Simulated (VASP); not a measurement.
# NaIrO3 (Cmcm) in VASP: relaxation of cell and atoms with r2SCAN

Aim: the relaxation of cell and atoms of NaIrO3 with r2SCAN.

Everything below comes from runs of VASP 6.6.1. Logs are shortened: lines on timing, memory, paths and dates and some standing lists are left out, and cuts for length are marked.

### Step 1. The cell of the first run

The structure is orthorhombic, space group Cmcm (No. 63). Conventional cell: a = 3.077 Å, b = 10.144 Å, c = 7.162 Å, α = 90.00°, β = 90.00°, γ = 90.00°. Na (site symmetry m2m) has 8 O at 2.34 to 2.59 Å and 2 Na at 3.08 Å within 3.1 Å. Ir (site symmetry 2/m) has 6 O at 1.94 to 1.98 Å within 2.6 Å. Within 2.6 Å of O (site symmetry m2m) lie 2 Ir at 1.94 Å and 2 Na at 2.34 Å. O (site symmetry m) has 2 Ir at 1.98 Å and 3 Na at 2.47 to 2.59 Å and 1 O at 2.50 Å within 2.6 Å.

### Step 2. Relaxation of cell and atoms, r2SCAN

POSCAR reads:

```
NaIrO3
1.0
    1.5385413300     -5.0720576313      0.0000000000
    1.5385413300      5.0720576313      0.0000000000
    0.0000000000      0.0000000000      7.1617379317
Na Ir O
2 2 6
Direct
    0.2484242100      0.7515757900      0.2500000000
    0.7515757900      0.2484242100      0.7500000000
    0.5000000000      0.5000000000      0.5000000000
    0.5000000000      0.5000000000      0.0000000000
    0.5746118100      0.4253881900      0.2500000000
    0.4253881900      0.5746118100      0.7500000000
    0.8840915300      0.1159084700      0.4404187500
    0.1159084700      0.8840915300      0.5595812500
    0.8840915300      0.1159084700      0.0595812500
    0.1159084700      0.8840915300      0.9404187500
```

INCAR.step1 reads:

```
SYSTEM = NaIrO3
ALGO = Normal
EDIFF = 1E-4
ENCUT = 600
GGA = PE
ISMEAR = 1
KPAR = 4
LASPH = .TRUE.
LCHARG = .FALSE.
LREAL = .FALSE.
LWAVE = .TRUE.
NELM = 80
PREC = Accurate
SIGMA = 0.25
```

INCAR.step2 reads:

```
SYSTEM = NaIrO3
ALGO = Normal
EDIFF = 1E-6
EDIFFG = -0.005
ENCUT = 600
IBRION = 2
ISIF = 3
ISMEAR = 1
ISTART = 1
KPAR = 4
LASPH = .TRUE.
LCHARG = .FALSE.
LMIXTAU = .TRUE.
LREAL = .FALSE.
LWAVE = .FALSE.
METAGGA = R2SCAN
NELM = 80
NSW = 80
PREC = Accurate
SIGMA = 0.25
```

KPOINTS reads:

```
k-points
0
G
  8 8 4
  0 0 0
```

Potentials or basis: VASP PAW PBE potentials, release 64 (Na_pv, Ir, O).

Run with:

```sh
$ cat potpaw_PBE.64/Na_pv/POTCAR potpaw_PBE.64/Ir/POTCAR potpaw_PBE.64/O/POTCAR > POTCAR
$ cp INCAR.step1 INCAR
$ mpirun -np 4 vasp_std > vasp.out
$ cp INCAR.step2 INCAR
$ mpirun -np 4 vasp_std > vasp.out
```

OUTCAR:

```text
SYSTEM = NaIrO3
   EDIFF = 1E-6
   EDIFFG = -0.005
   ENCUT = 600
   IBRION = 2
   ISIF = 3
   ISMEAR = 1
   ISTART = 1
   LASPH = .TRUE.
   LREAL = .FALSE.
   METAGGA = R2SCAN
   NELM = 80
   NSW = 80
   PREC = Accurate

 ion  position               nearest neighbor table
   1  0.248  0.752  0.250-   5 2.34   5 2.34
   2  0.752  0.248  0.750-   6 2.34   6 2.34
   3  0.500  0.500  0.500-   5 1.94   6 1.94   8 1.98   7 1.98   8 1.98   7 1.98
   4  0.500  0.500  0.000-   5 1.94   6 1.94  10 1.98   9 1.98  10 1.98   9 1.98
   5  0.575  0.425  0.250-   3 1.94   4 1.94   1 2.34   1 2.34
   6  0.425  0.575  0.750-   3 1.94   4 1.94   2 2.34   2 2.34
   7  0.884  0.116  0.440-   3 1.98   3 1.98
   8  0.116  0.884  0.560-   3 1.98   3 1.98
   9  0.884  0.116  0.060-   4 1.98   4 1.98
  10  0.116  0.884  0.940-   4 1.98   4 1.98

  LATTYP: Found a base centered orthorhombic cell.
 ALAT       =     3.0770826600
 B/A-ratio  =     3.2966664804
 C/A-ratio  =     2.3274441161

  Lattice vectors:

 A1 = (   1.5385413300,  -5.0720576313,   0.0000000000)
 A2 = (   1.5385413300,   5.0720576313,   0.0000000000)
 A3 = (   0.0000000000,   0.0000000000,   7.1617379317)

Analysis of symmetry for initial positions (statically):
=====================================================================
 Subroutine PRICEL returns:
 Original cell was already a primitive cell.

 Routine SETGRP: Setting up the symmetry group for a
 base centered orthorhombic supercell.

 Subroutine GETGRP returns: Found  8 space group operations
 (whereof  4 operations were pure point group operations)
 out of a pool of  8 trial point group operations.

The static configuration has the point symmetry C_2h.
 The point group associated with its full space group is D_2h.

Analysis of symmetry for dynamics (positions and initial velocities):
=====================================================================
 Subroutine PRICEL returns:
 Original cell was already a primitive cell.

 Routine SETGRP: Setting up the symmetry group for a
 base centered orthorhombic supercell.

 Subroutine GETGRP returns: Found  8 space group operations
 (whereof  4 operations were pure point group operations)
 out of a pool of  8 trial point group operations.

The dynamic configuration has the point symmetry C_2h.
 The point group associated with its full space group is D_2h.

 Subroutine INISYM returns: Found  8 space group operations
 (whereof  4 operations are pure point group operations),
 and found     1 'primitive' translations

----------------------------------------------------------------------------------------

                                     Primitive cell

  volume of cell :     111.7743

  direct lattice vectors                    reciprocal lattice vectors
     1.538541330 -5.072057631  0.000000000     0.324983145 -0.098579322  0.000000000
     1.538541330  5.072057631  0.000000000     0.324983145  0.098579322  0.000000000
     0.000000000  0.000000000  7.161737932     0.000000000  0.000000000  0.139630912

  length of vectors
     5.300271506  5.300271506  7.161737932     0.339605546  0.339605546  0.139630912

  position of ions in fractional coordinates (direct lattice)
     0.248424210  0.751575790  0.250000000
     0.751575790  0.248424210  0.750000000
     0.500000000  0.500000000  0.500000000
     0.500000000  0.500000000  0.000000000
     0.574611810  0.425388190  0.250000000
     0.425388190  0.574611810  0.750000000
     0.884091530  0.115908470  0.440418750
     0.115908470  0.884091530  0.559581250
     0.884091530  0.115908470  0.059581250
     0.115908470  0.884091530  0.940418750

  ion indices of the primitive-cell ions
   primitive index   ion index
                 1           1
                 2           2
                 3           3
                 4           4
                 5           5
                 6           6
                 7           7
                 8           8
                 9           9
                10          10

----------------------------------------------------------------------------------------

 KPOINTS: k-points

Automatic generation of k-mesh.
 Grid dimensions read from file:
 generate k-points for:    8    8    4

 Generating k-lattice:

  Cartesian coordinates                     Fractional coordinates (reciprocal lattice)
     0.040622893 -0.012322415  0.000000000     0.125000000  0.000000000  0.000000000
     0.040622893  0.012322415  0.000000000     0.000000000  0.125000000  0.000000000
     0.000000000  0.000000000  0.034907728     0.000000000  0.000000000  0.250000000

  Length of vectors
     0.042450693  0.042450693  0.034907728

  Shift w.r.t. Gamma in fractional coordinates (k-lattice)
     0.000000000  0.000000000  0.000000000

 Subroutine IBZKPT returns following result:
 ===========================================

 Found     63 irreducible k-points:

 Following reciprocal coordinates:
            Coordinates               Weight
  0.000000  0.000000  0.000000      1.000000
  0.125000  0.000000  0.000000      4.000000
  0.250000  0.000000  0.000000      4.000000
  0.375000  0.000000  0.000000      4.000000
  0.500000  0.000000  0.000000      2.000000
  0.125000  0.125000  0.000000      2.000000
[... 16 lines left out ...]
  0.125000  0.000000  0.250000      8.000000
  0.250000  0.000000  0.250000      8.000000
 [... further k-points ...]
   k-points           NKPTS =     63   k-points in BZ     NKDIM =     63   number of bands    NBANDS=     40
   number of dos      NEDOS =    301   number of ions     NIONS =     10
   total plane-waves  NPLWV = 105840
   dimension x,y,z NGX =    42 NGY =   42 NGZ =   60
   dimension x,y,z NGXF=    84 NGYF=   84 NGZF=  120
   ions per type =               2   2   6
   NGX,Y,Z   is equivalent  to a cutoff of  13.17, 13.17, 13.93 a.u.
   NGXF,Y,Z  is equivalent  to a cutoff of  26.35, 26.35, 27.86 a.u.
 SYSTEM =  NaIrO3
   PREC   = accura    normal or accurate (medium, high low for compatibility)
   ISTART =      1    job   : 0-new  1-cont  2-samecut
   ICHARG =      0    charge: 1-file 2-atom 10-const
   ISPIN  =      1    spin polarized calculation?
   LNONCOLLINEAR =      F non collinear calculations
   LSORBIT =      F    spin-orbit coupling
   LASPH  =      T    aspherical Exc in radial PAW
   ENCUT  =  600.0 eV  44.10 Ry    6.64 a.u.  10.59 10.59 14.30*2*pi/ulx,y,z
   NELM   =     80;   NELMIN=  2; NELMDL=  0     # of ELM steps
   EDIFF  = 0.1E-05   stopping-criterion for ELM
   LREAL  =      F    real-space projection
   EDIFFG = -.5E-02   stopping-criterion for IOM
   NSW    =     80    number of steps for IOM
   IBRION =      2    ionic relax: 0-MD 1-quasi-New 2-CG
   NFREE  =      1    steps in history (QN), initial steepest desc. (CG)
   ISIF   =      3    stress and relaxation
   ISYM   =      2    0-nonsym 1-usesym 2-fastsym
   POTIM  = 0.5000    time-step for ionic-motion
   TEBEG  =    0.0;   TEEND  =   0.0 temperature during run
   PSTRESS=    0.0 pullay stress
   NELECT =      68.0000    total number of electrons
   NUPDOWN=      -1.0000    fix difference up-down
   EMIN   =  10.00;   EMAX   =-10.00  energy-range for DOS
   EFERMI =   0.00;   METHOD = LEGACY
   ISMEAR =     1;   SIGMA  =   0.25  broadening in eV -4-tet -1-fermi 0-gaus
   EFERMI_NEDOS =   21; number of points for ismear=-14 and -15
   IALGO  =     38    algorithm
   IMIX   =      4    mixing-type and parameters
     AMIX     =   0.40;   BMIX     =  1.00
     AMIX_MAG =   1.60;   BMIX_MAG =  1.00
  volume/ion in A,a.u.               =      11.18        75.43
  Fermi-wavevector in a.u.,A,eV,Ry     =   1.387173  2.621376 26.180986  1.924248
  Thomas-Fermi vector in A             =   2.511419
   LORBIT       =      0    0 simple, 1 ext, 2 COOP (PROOUT), +10 PAW based schemes
   METAGGA = R2SCAN    functional components
   LHFCALC =     F    Hartree Fock is set to
   AEXX    =    0.0000 exact exchange contribution
   IVDW    =     0    specifies the selected vdW correction
   LEPSILON=     F    determine dielectric tensor
   LRPA    =     F    only Hartree local field effects (RPA)
 conjugate gradient relaxation of ions
 non-spin polarized calculation
 Methfessel and Paxton  Order N= 1 SIGMA  =   0.25
  energy-cutoff  :      600.00
  volume of cell :      111.77
 maximum number of plane-waves:      3752
   NGX = 21   NGY = 21   NGZ = 29

--------------------------------------- Ionic step        1  -------------------------------------------

 number of electron      68.0000010 magnetization

 Free energy of the ion-electron system (eV)
  ---------------------------------------------------
  ext. energy  EPLUGINS =         0.00000000
  ---------------------------------------------------
  free energy    TOTEN  =      -159.41254810 eV

  energy without entropy =     -159.45277922  energy(sigma->0) =     -159.42595847

------------------------ aborting loop because EDIFF is reached ----------------------------------------

  FORCE on cell =-STRESS in cart. coord.  units (eV):
  Direction    XX          YY          ZZ          XY          YZ          ZX
  --------------------------------------------------------------------------------------
  -------------------------------------------------------------------------------------
  Total       -0.0696349     -0.1758066     -0.0441364      0.0000000      0.0000000      0.0000000
  in kB       -0.9981494     -2.5200203     -0.6326538      0.0000000      0.0000000      0.0000000
  external PRESSURE =      -1.3836078 kB  Pullay stress =       0.0000000 kB
[... 113 lines left out ...]
  FREE ENERGIE OF THE ION-ELECTRON SYSTEM (eV)
  ---------------------------------------------------
  free  energy   TOTEN  =      -159.4127864241 eV

  energy  without entropy=     -159.4530511429  energy(sigma->0) =     -159.42620800

[... ionic steps 4 to 7 ...]

--------------------------------------- Ionic step        8  -------------------------------------------

 number of electron      68.0000014 magnetization

------------------------ aborting loop because EDIFF is reached ----------------------------------------

  FORCE on cell =-STRESS in cart. coord.  units (eV):
  Direction    XX          YY          ZZ          XY          YZ          ZX
  --------------------------------------------------------------------------------------
  -------------------------------------------------------------------------------------
  Total        0.0988743      0.0101267      0.0299402      0.0000000      0.0000000      0.0000000
  in kB        1.4171928      0.1451492      0.4291413      0.0000000      0.0000000      0.0000000
  external PRESSURE =       0.6638278 kB  Pullay stress =       0.0000000 kB
[... 73 lines left out ...]
  energy  without entropy=     -159.4530834159  energy(sigma->0) =     -159.42640275

--------------------------------------- Ionic step       10  -------------------------------------------

 number of electron      68.0000014 magnetization

 Free energy of the ion-electron system (eV)
  ---------------------------------------------------
  ext. energy  EPLUGINS =         0.00000000
  ---------------------------------------------------
  free energy    TOTEN  =      -159.41306184 eV

  energy without entropy =     -159.45308991  energy(sigma->0) =     -159.42640453

 E-fermi :   3.5778     XC(G=0): -11.7541

 val. band max:        3.5598808321   @ k =   0.3750   0.3750   0.2500
 cond. band min:       3.5882134311   @ k =  -0.2500   0.1250   0.0000
 fundamental gap:      0.0283325991
 Fermi energy:         3.5777824625

 k-point     1 :       0.0000    0.0000    0.0000
  band No.  band energies     occupation
      1     -19.4991      2.00000
      2     -19.4936      2.00000
      3     -19.4846      2.00000
      4     -19.4276      2.00000
      5     -19.3631      2.00000
      6     -19.3605      2.00000
[... 1021 lines left out ...]
     39       7.3445     -0.00000
     40       8.5721     -0.00000

 [... further k-points ...]
[... 5 lines left out ...]
  --------------------------------------------------------------------------------------
  -------------------------------------------------------------------------------------
  Total        0.0453616     -0.0150323     -0.0088988      0.0000000     -0.0000000      0.0000000
  in kB        0.6500264     -0.2154107     -0.1275192      0.0000000     -0.0000000      0.0000000
  external PRESSURE =       0.1023655 kB  Pullay stress =       0.0000000 kB
[... 25 lines left out ...]
  FREE ENERGIE OF THE ION-ELECTRON SYSTEM (eV)
  ---------------------------------------------------
  free  energy   TOTEN  =      -159.4130618433 eV

  energy  without entropy=     -159.4530899098  energy(sigma->0) =     -159.42640453

 reached required accuracy - stopping structural energy minimisation
```

Run time: 18 min. Hardware: 4 MPI ranks of Intel Xeon 6975P-C (Granite Rapids), shared host; peak memory 0.55 GiB.

What came out:

| Item | Value |
| --- | --- |
| Free energy | -159.4131 eV |
| Relaxed volume | 11.18 Å³/atom |
| Relaxed cell | a = 5.298 Å, b = 5.298 Å, c = 7.167 Å, α = 90.00°, β = 90.00°, γ = 146.23° |
| Space group after relaxing (to 0.05 Å) | Cmcm (No. 63) |
| Energy gained by relaxing | 0.1 meV/atom |
| Ionic steps | 10 |
| Pressure after relaxing | 0.0 GPa |
| Largest force after relaxing | 0.004 eV/Å |
| Band gap on the k mesh | zero (band 34 reaches 3.94 eV, above the bottom of band 35 at 3.35 eV) |

Forces in eV/Å, atoms in the order of the input:
```
Na   0.000  0.000  0.000
Na   0.000  0.000  0.000
Ir   0.000  0.000  0.000
Ir   0.000  0.000  0.000
O    0.000  0.004  0.000
O    0.000 -0.004  0.000
O    0.000  0.003  0.002
O    0.000 -0.003 -0.002
O    0.000  0.003 -0.002
O    0.000 -0.003  0.002
```

Step by step:
| step | energy change (eV) | largest force (eV/Å) | pressure (GPa) | volume (Å³) |
| --- | --- | --- | --- | --- |
| 1 | 0.0000 | 0.0405 | -0.14 | 111.77 |
| 2 | -0.0002 | 0.0304 | 0.33 | 111.62 |
| 3 | -0.0002 | 0.0258 | 0.17 | 111.67 |
| 4 | -0.0004 | 0.0155 | 0.05 | 111.77 |
| 5 | -0.0004 | 0.0165 | 0.00 | 111.82 |
| 6 | -0.0005 | 0.0087 | -0.05 | 111.84 |
| 7 | -0.0005 | 0.0095 | -0.09 | 111.86 |
| 8 | -0.0005 | 0.0058 | 0.07 | 111.78 |
| 9 | -0.0005 | 0.0034 | 0.01 | 111.80 |
| 10 | -0.0005 | 0.0040 | 0.01 | 111.81 |

Final structure:
```yaml
crystal:
  lattice:
    - [1.53861, -5.06925, 0.00000]
    - [1.53861, 5.06925, 0.00000]
    - [0.00000, 0.00000, 7.16748]
  atoms:
    - { symbol: Na, position: [0.24899, 0.75101, 0.25000] }
    - { symbol: Na, position: [0.75101, 0.24899, 0.75000] }
    - { symbol: Ir, position: [0.50000, 0.50000, 0.50000] }
    - { symbol: Ir, position: [0.50000, 0.50000, 0.00000] }
    - { symbol: O, position: [0.57412, 0.42588, 0.25000] }
    - { symbol: O, position: [0.42588, 0.57412, 0.75000] }
    - { symbol: O, position: [0.88409, 0.11591, 0.44091] }
    - { symbol: O, position: [0.11591, 0.88409, 0.55909] }
    - { symbol: O, position: [0.88409, 0.11591, 0.05909] }
    - { symbol: O, position: [0.11591, 0.88409, 0.94091] }
```

Caveat: the PAW data sets were made with another functional, which shifts forces and pressure a little; spin-orbit coupling is left out, which moves the levels of the heavy elements.
